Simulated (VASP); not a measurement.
# CrCl3: magnetic orders, part 3 of 5

Wanted: the lowest of several collinear orders of CrCl3. The start is a computed cell from the Materials Project.

VASP 6.6.1, plane waves and PAW; the level of theory is named at each step.

Still holding for the runs below: The magnetic state follows from one typed start and may not be the lowest.

So far, largest spin moment in the PAW sphere (μB): step 2 (magnetic order, 8 atoms, start order ferro, PBE, DFT+U, from parallel moments) 3.02; step 3 (magnetic order, 16 atoms, start order antiferro q=(0,1/2,1/2)) 3.01.

### 4. Magnetic order, 16 atoms, start order antiferro q=(1/2,1/2,1/2)

Level of this step: PBE, DFT+U (Cr d 3.5 eV), spin-polarised, from moments of both signs; plane waves and PAW (Cr_pv, Cl) (VASP).

INCAR reads:

```
SYSTEM = CrCl3
PREC = Normal
ENCUT = 350
EDIFF = 1E-06
NELM = 150
ISMEAR = -1
SIGMA = 0.1
LREAL = .FALSE.
ALGO = Normal
GGA = PE
NBANDS = 84
ISPIN = 2
MAGMOM = 3 -3 3 -3 0 0 0 0 0 0 0 0 0 0 0 0
LDAU = .TRUE.
LDAUTYPE = 2
LDAUL = 2 -1
LDAUU = 3.5 0
LDAUJ = 0 0
LDAUPRINT = 1
LASPH = .TRUE.
LMAXMIX = 4
LORBIT = 11
LWAVE = .FALSE.
LCHARG = .FALSE.
KPAR = 4
AMIX = 0.2
BMIX = 1E-04
AMIX_MAG = 0.8
BMIX_MAG = 1E-04
```

POSCAR reads:

```
CrCl3
1.0
    5.9961100616      3.4618557582     11.9234727870
    0.0000000000      3.4618557582     11.9234727870
    2.9980550308     -1.7309278791     11.9234727870
Cr Cl
4 12
Direct
    0.8332652950      0.3334694100      0.3334694100
    0.3332652950      0.3334694100      0.3334694100
    0.6667347050      0.6665305900      0.6665305900
    0.1667347050      0.6665305900      0.6665305900
    0.1069814000      0.0743753200      0.4306540800
    0.6069814000      0.0743753200      0.4306540800
    0.0376354800      0.5693459200      0.2810078000
    0.5376354800      0.5693459200      0.2810078000
    0.4623645200      0.4306540800      0.7189922000
    0.9623645200      0.4306540800      0.7189922000
    0.6813567200      0.2810078000      0.9256246800
    0.1813567200      0.2810078000      0.9256246800
    0.3930186000      0.9256246800      0.5693459200
    0.8930186000      0.9256246800      0.5693459200
    0.8186432800      0.7189922000      0.0743753200
    0.3186432800      0.7189922000      0.0743753200
```

KPOINTS reads:

```
Automatic mesh
0
Gamma
3 6 6
0 0 0
```

Potentials, in the order of the species: Cr_pv and Cl (PBE family, release 64).

Launch:

```
> mpirun -np 4 vasp_std
```

Log:

```text
[banner, memory and clock lines left out]
running    4 mpi-ranks, on    1 nodes
[...]
LDA part: xc-table for (Slater+PW92), standard interpolation
 POSCAR, INCAR and KPOINTS ok, starting setup
[...]
entering main loop
       N       E                     dE             d eps       ncg     rms          rms(c)
DAV:   1     0.113574177454E+04    0.11357E+04   -0.54500E+04  7856   0.109E+03
DAV:   2     0.517135046904E+02   -0.10840E+04   -0.10268E+04  8176   0.316E+02
DAV:   3    -0.700035169544E+02   -0.12172E+03   -0.12024E+03  7648   0.112E+02
DAV:   4    -0.732264263669E+02   -0.32229E+01   -0.32166E+01  7592   0.197E+01
[...]
DAV:  16    -0.704157600609E+02    0.60337E-05   -0.30193E-05  6576   0.227E-02    0.330E-02
DAV:  17    -0.704157664703E+02   -0.64095E-05   -0.14780E-05  7980   0.215E-02    0.308E-02
DAV:  18    -0.704157658606E+02    0.60972E-06   -0.40061E-06  5720   0.795E-03
   1 F= -.70415766E+02 E0= -.70415762E+02  d E =-.697182E-05  mag=    -0.0000
```

It took 12 min on 4 MPI ranks of AMD EPYC 7R43, shared host; peak memory 4 GiB; 48 min of CPU time.

From OUTCAR (step 4):

```text
  Total        6.8446451      6.8446451      6.8223207      0.0000025     -0.0000000     -0.0000000
  in kB       29.5385332     29.5385332     29.4421910      0.0000106     -0.0000000     -0.0000000
  external PRESSURE =      29.5064192 kB  Pullay stress =       0.0000000 kB

 POSITION                                       TOTAL-FORCE (eV/Angst)
 -----------------------------------------------------------------------------------
      5.99611      3.46186     17.88764        -0.000000      0.000000     -0.012906
      2.99806      1.73093     11.92591        -0.000000      0.000000     -0.012906
      5.99611      3.46186     23.84451        -0.000000      0.000000      0.012906
      2.99806      1.73093     17.88278        -0.000000      0.000000      0.012906
      1.93260     -0.11760      7.29729         0.090015      0.143887      0.288915
      4.93065      1.61333     13.25903         0.090015      0.143887      0.288915
      1.06814      1.61488     10.58792        -0.079602      0.149899     -0.288915
      4.06620      3.34581     16.54965        -0.079602      0.149899     -0.288915
      4.92797      1.84698     19.22077         0.079602     -0.149899      0.288915
      7.92602      3.57791     25.18250         0.079602     -0.149899      0.288915
      6.86056      1.72938     22.51139         0.169617     -0.006012     -0.288915
      3.86251     -0.00155     16.54965         0.169617     -0.006012     -0.288915
      4.06351      3.57946     22.51139        -0.090015     -0.143887     -0.288915
      7.06157      5.31038     28.47312        -0.090015     -0.143887     -0.288915
      5.13166      5.19433     19.22077        -0.169617      0.006012      0.288915
      2.13360      3.46341     13.25903        -0.169617      0.006012      0.288915
 -----------------------------------------------------------------------------------
    total drift:                                0.000000      0.000000      0.000000

  FREE ENERGIE OF THE ION-ELECTRON SYSTEM (eV)
  ---------------------------------------------------
  free  energy   TOTEN  =       -70.4157658606 eV

  energy  without entropy=      -70.4157588888  energy(sigma->0) =      -70.41576237

 magnetization (x)
# of ion       s       p       d       tot
------------------------------------------
    1        0.023   0.027   2.938   2.987
    2       -0.023  -0.027  -2.938  -2.987
    3        0.023   0.027   2.938   2.987
    4       -0.023  -0.027  -2.938  -2.987
    5        0.000   0.000   0.000   0.000
    6       -0.000  -0.000   0.000  -0.000
    7        0.000   0.000   0.000   0.000
    8       -0.000  -0.000   0.000  -0.000
    9        0.000   0.000   0.000   0.000
   10       -0.000  -0.000   0.000  -0.000
   11        0.000   0.000   0.000   0.000
   12       -0.000  -0.000   0.000  -0.000
   13        0.000   0.000   0.000   0.000
[...]
--------------------------------------------------
tot          0.000   0.000   0.000   0.000

[... 3 further parts left out ...]
[key lines of the parts left out:]
E-fermi :   2.1915
```

Spin moment in the PAW sphere by atom:

```
atom  spin moment in the PAW sphere (μB)
 Cr1                                2.99
 Cr2                               -2.99
 Cr3                                2.99
 Cr4                               -2.99
 Cl5                                0.00
 Cl6                                0.00
 Cl7                                0.00
 Cl8                                0.00
 Cl9                                0.00
Cl10                                0.00
Cl11                                0.00
Cl12                                0.00
Cl13                                0.00
Cl14                                0.00
Cl15                                0.00
Cl16                                0.00
```

The largest moment at the end is 2.99 μB, and the moments of the cell sum to 0.00 μB.

### 5. Magnetic order, 8 atoms, start order antiferro

System of this step: CrCl3. Symmetry: R-3, No. 148, trigonal system. Conventional cell: a = 5.996 Å, b = 5.996 Å, c = 17.885 Å, α = 90.00°, β = 90.00°, γ = 120.00°. Nearest to Cr lie 6 Cl at 2.35 Å. Cl has 2 Cr at 2.35 Å nearest. Farther neighbours and most contacts between anions are not listed.

Edit INCAR of step 4 so:

```diff
@@ -10,5 +10,5 @@
 GGA = PE
-NBANDS = 84
+NBANDS = 42
 ISPIN = 2
-MAGMOM = 3 -3 3 -3 0 0 0 0 0 0 0 0 0 0 0 0
+MAGMOM = 3 -3 0 0 0 0 0 0
 LDAU = .TRUE.
```

POSCAR reads:

```
CrCl3
1.0
    2.9980550308      1.7309278791      5.9617363935
   -2.9980550308      1.7309278791      5.9617363935
    0.0000000000     -3.4618557582      5.9617363935
Cr Cl
2 6
Direct
    0.3334694100      0.3334694100      0.3334694100
    0.6665305900      0.6665305900      0.6665305900
    0.7189922000      0.0743753200      0.4306540800
    0.9256246800      0.5693459200      0.2810078000
    0.0743753200      0.4306540800      0.7189922000
    0.5693459200      0.2810078000      0.9256246800
    0.2810078000      0.9256246800      0.5693459200
    0.4306540800      0.7189922000      0.0743753200
```

KPOINTS reads:

```
Automatic mesh
0
Gamma
6 6 6
0 0 0
```

Launch:

```
> mpirun -np 4 vasp_std
```

Log:

```text
[... set-up lines as in an earlier step ...]
 entering main loop
       N       E                     dE             d eps       ncg     rms          rms(c)
DAV:   1     0.535609862689E+03    0.53561E+03   -0.27726E+04  7744   0.109E+03
DAV:   2     0.153376414947E+02   -0.52027E+03   -0.49633E+03  8054   0.313E+02
DAV:   3    -0.354614744625E+02   -0.50799E+02   -0.50160E+02  7626   0.103E+02
DAV:   4    -0.366265379393E+02   -0.11651E+01   -0.11627E+01  7856   0.170E+01
[...]
DAV:  16    -0.352063137022E+02    0.30350E-05   -0.11889E-05  7024   0.181E-02    0.213E-02
DAV:  17    -0.352063162707E+02   -0.25685E-05   -0.43429E-06  7598   0.185E-02    0.158E-02
DAV:  18    -0.352063162681E+02    0.25702E-08   -0.19561E-06  3852   0.939E-03
   1 F= -.35206316E+02 E0= -.35206315E+02  d E =-.342029E-05  mag=    -0.0000
```

It took 96 s on 4 MPI ranks; peak memory 1.3 GiB; 6.3 min of CPU time.

From OUTCAR (step 5):

```text
  Total        3.4117004      3.4117004      3.3783870      0.0000005      0.0000000      0.0000000
  in kB       29.4468519     29.4468519     29.1593200      0.0000044      0.0000000      0.0000000
  external PRESSURE =      29.3510080 kB  Pullay stress =       0.0000000 kB

 POSITION                                       TOTAL-FORCE (eV/Angst)
 -----------------------------------------------------------------------------------
      0.00000      0.00000      5.96417         0.000000      0.000000     -0.008767
      0.00000      0.00000     11.92104         0.000000      0.000000      0.008767
      1.93260     -0.11760      7.29729         0.089041      0.143067      0.288739
      1.06814      1.61488     10.58792        -0.079379      0.148645     -0.288739
     -1.06814     -1.61488      7.29729         0.079379     -0.148645      0.288739
      0.86445     -1.73248     10.58792         0.168420     -0.005578     -0.288739
     -1.93260      0.11760     10.58792        -0.089041     -0.143067     -0.288739
     -0.86445      1.73248      7.29729        -0.168420      0.005578      0.288739
 -----------------------------------------------------------------------------------
    total drift:                                0.000000      0.000000     -0.000000

  FREE ENERGIE OF THE ION-ELECTRON SYSTEM (eV)
  ---------------------------------------------------
  free  energy   TOTEN  =       -35.2063162681 eV

  energy  without entropy=      -35.2063128478  energy(sigma->0) =      -35.20631456

 magnetization (x)
# of ion       s       p       d       tot
------------------------------------------
    1        0.023   0.027   2.938   2.988
    2       -0.023  -0.027  -2.938  -2.988
    3       -0.000   0.000   0.000   0.000
    4        0.000  -0.000   0.000  -0.000
    5       -0.000   0.000   0.000   0.000
    6        0.000  -0.000   0.000  -0.000
    7        0.000  -0.000   0.000  -0.000
    8       -0.000   0.000   0.000   0.000
--------------------------------------------------
tot          0.000   0.000   0.000   0.000

[... 2 parts as in an earlier step ...]

[... 1 further part left out ...]
[key lines of the parts left out:]
E-fermi :   2.1937
```

The largest moment at the end is 2.99 μB, and the moments of the cell sum to 0.00 μB.

### 6. Magnetic order, 16 atoms, start order antiferro q=(0,0,1/2)

System of this step: CrCl3. The structure is trigonal, space group R-3 (No. 148). The conventional cell has a = 5.996 Å, b = 5.996 Å, c = 17.885 Å, α = 90.00°, β = 90.00°, γ = 120.00°. Nearest to Cr lie 6 Cl at 2.35 Å. Nearest to Cl lie 2 Cr at 2.35 Å. Nearest to Cl lie 2 Cr at 2.35 Å. Farther neighbours and most contacts between anions are not listed.

Edit INCAR of step 5 so:

```diff
@@ -10,5 +10,5 @@
 GGA = PE
-NBANDS = 42
+NBANDS = 84
 ISPIN = 2
-MAGMOM = 3 -3 0 0 0 0 0 0
+MAGMOM = 3 -3 -3 3 0 0 0 0 0 0 0 0 0 0 0 0
 LDAU = .TRUE.
```

POSCAR reads:

```
CrCl3
1.0
    2.9980550308      1.7309278791      5.9617363935
   -2.9980550308      1.7309278791      5.9617363935
    0.0000000000     -6.9237115164     11.9234727870
Cr Cl
4 12
Direct
    0.3334694100      0.3334694100      0.1667347050
    0.3334694100      0.3334694100      0.6667347050
    0.6665305900      0.6665305900      0.3332652950
    0.6665305900      0.6665305900      0.8332652950
    0.7189922000      0.0743753200      0.2153270400
    0.7189922000      0.0743753200      0.7153270400
    0.9256246800      0.5693459200      0.1405039000
    0.9256246800      0.5693459200      0.6405039000
    0.0743753200      0.4306540800      0.3594961000
    0.0743753200      0.4306540800      0.8594961000
    0.5693459200      0.2810078000      0.4628123400
    0.5693459200      0.2810078000      0.9628123400
    0.2810078000      0.9256246800      0.2846729600
    0.2810078000      0.9256246800      0.7846729600
    0.4306540800      0.7189922000      0.0371876600
    0.4306540800      0.7189922000      0.5371876600
```

KPOINTS reads:

```
Automatic mesh
0
Gamma
6 6 3
0 0 0
```

Launch:

```
> mpirun -np 4 vasp_std
```

Log:

```text
[banner, memory and clock lines left out]
running    4 mpi-ranks, on    1 nodes
[...]
LDA part: xc-table for (Slater+PW92), standard interpolation
|                                                                             |
|           W    W    AA    RRRRR   N    N  II  N    N   GGGG   !!!           |
|           W    W   A  A   R    R  NN   N  II  NN   N  G    G  !!!           |
|           W    W  A    A  R    R  N N  N  II  N N  N  G       !!!           |
|           W WW W  AAAAAA  RRRRR   N  N N  II  N  N N  G  GGG   !            |
|           WW  WW  A    A  R   R   N   NN  II  N   NN  G    G                |
|           W    W  A    A  R    R  N    N  II  N    N   GGGG   !!!           |
|                                                                             |
|     Your reciprocal lattice and k-lattice belong to different lattice       |
|     classes:                                                                |
|                                                                             |
|        The reciprocal lattice is base-centered monoclinic,                  |
|        whereas your k-lattice is rhombohedral (trigonal).                   |
|                                                                             |
|     Results are often still useful ...                                      |
|                                                                             |

 POSCAR, INCAR and KPOINTS ok, starting setup
[...]
entering main loop
       N       E                     dE             d eps       ncg     rms          rms(c)
DAV:   1     0.113291725106E+04    0.11329E+04   -0.54551E+04 21968   0.109E+03
DAV:   2     0.515307662387E+02   -0.10814E+04   -0.10236E+04 22564   0.317E+02
DAV:   3    -0.699313638818E+02   -0.12146E+03   -0.11996E+03 21160   0.112E+02
DAV:   4    -0.731804613637E+02   -0.32491E+01   -0.32422E+01 21408   0.199E+01
[...]
DAV:  17    -0.704272882899E+02   -0.10420E-04   -0.19381E-05 21968   0.291E-02    0.332E-02
DAV:  18    -0.704272868789E+02    0.14111E-05   -0.55007E-06 17432   0.113E-02    0.173E-02
DAV:  19    -0.704272870927E+02   -0.21385E-06   -0.12443E-06 10752   0.437E-03
   1 F= -.70427287E+02 E0= -.70427283E+02  d E =-.728277E-05  mag=    -0.0000
```

Elapsed: 12 min, on 4 MPI ranks; peak memory 4.5 GiB; 46 min of CPU time.

From OUTCAR (step 6):

```text
  Total        6.8313480      7.0764654      6.6582088      0.0004514      0.0003955      0.0261134
  in kB       29.4811489     30.5389698     28.7339547      0.0019480      0.0017067      0.1126941
  external PRESSURE =      29.5846912 kB  Pullay stress =       0.0000000 kB

 POSITION                                       TOTAL-FORCE (eV/Angst)
 -----------------------------------------------------------------------------------
      0.00000     -0.00000      5.96417        -0.000709     -0.007954     -0.008596
      0.00000     -3.46186     11.92591        -0.000709     -0.007954     -0.008596
      0.00000      0.00000     11.92104         0.000709      0.007954      0.008596
      0.00000     -3.46186     17.88278         0.000709      0.007954      0.008596
      1.93260     -0.11760      7.29729         0.086146      0.154641      0.290143
      1.93260     -3.57946     13.25903         0.086146      0.154641      0.290143
      1.06814      1.61488     10.58792        -0.075718      0.160405     -0.289293
      1.06814     -1.84698     16.54965        -0.075718      0.160405     -0.289293
     -1.06814     -1.61488      7.29729         0.075718     -0.160405      0.289293
     -1.06814     -5.07673     13.25903         0.075718     -0.160405      0.289293
      0.86445     -1.73248     10.58792         0.158412     -0.005513     -0.266330
      0.86445     -5.19433     16.54965         0.158412     -0.005513     -0.266330
     -1.93260      0.11760     10.58792        -0.086146     -0.154641     -0.290143
     -1.93260     -3.34426     16.54965        -0.086146     -0.154641     -0.290143
     -0.86445      1.73248      7.29729        -0.158412      0.005513      0.266330
     -0.86445     -1.72938     13.25903        -0.158412      0.005513      0.266330
 -----------------------------------------------------------------------------------
    total drift:                                0.000000      0.000000     -0.000000

  FREE ENERGIE OF THE ION-ELECTRON SYSTEM (eV)
  ---------------------------------------------------
  free  energy   TOTEN  =       -70.4272870927 eV

  energy  without entropy=      -70.4272798100  energy(sigma->0) =      -70.42728345

 magnetization (x)
# of ion       s       p       d       tot
------------------------------------------
    1        0.025   0.029   2.944   2.998
    2       -0.025  -0.029  -2.944  -2.998
    3       -0.025  -0.029  -2.944  -2.998
    4        0.025   0.029   2.944   2.998
    5        0.000   0.002   0.000   0.002
    6       -0.000  -0.002   0.000  -0.002
    7        0.000   0.001   0.000   0.001
    8       -0.000  -0.001   0.000  -0.001
    9       -0.000  -0.001   0.000  -0.001
   10        0.000   0.001   0.000   0.001
   11        0.001   0.047   0.000   0.048
   12       -0.001  -0.047   0.000  -0.048
   13       -0.000  -0.002   0.000  -0.002
[...]
--------------------------------------------------
tot          0.000   0.000   0.000   0.000

[... 1 part as in an earlier step ...]

[... 2 further parts left out ...]
[key lines of the parts left out:]
E-fermi :   2.1957
```

The largest moment at the end is 3.00 μB, and the moments of the cell sum to 0.00 μB.

(Part 3 of 5 ends here.)

[Lines on the potential files, build, host, timing and source positions are cut from VASP's logs without a mark.]

[Logs are printed without paths, hosts, clocks, repeated set-up lines and the standing remarks that a program may print on its own settings, such as how far it seeks lower states.]

[Hosts, paths, dates, database ids (printed as entryN), source tags and the programs' standing remarks are cut or masked in the printed files.]

[Runs that stopped without an error message from VASP are left out.]

[In band tables of VASP the shares of atoms and orbitals are scaled to a sum of 1 inside the atoms' spheres.]
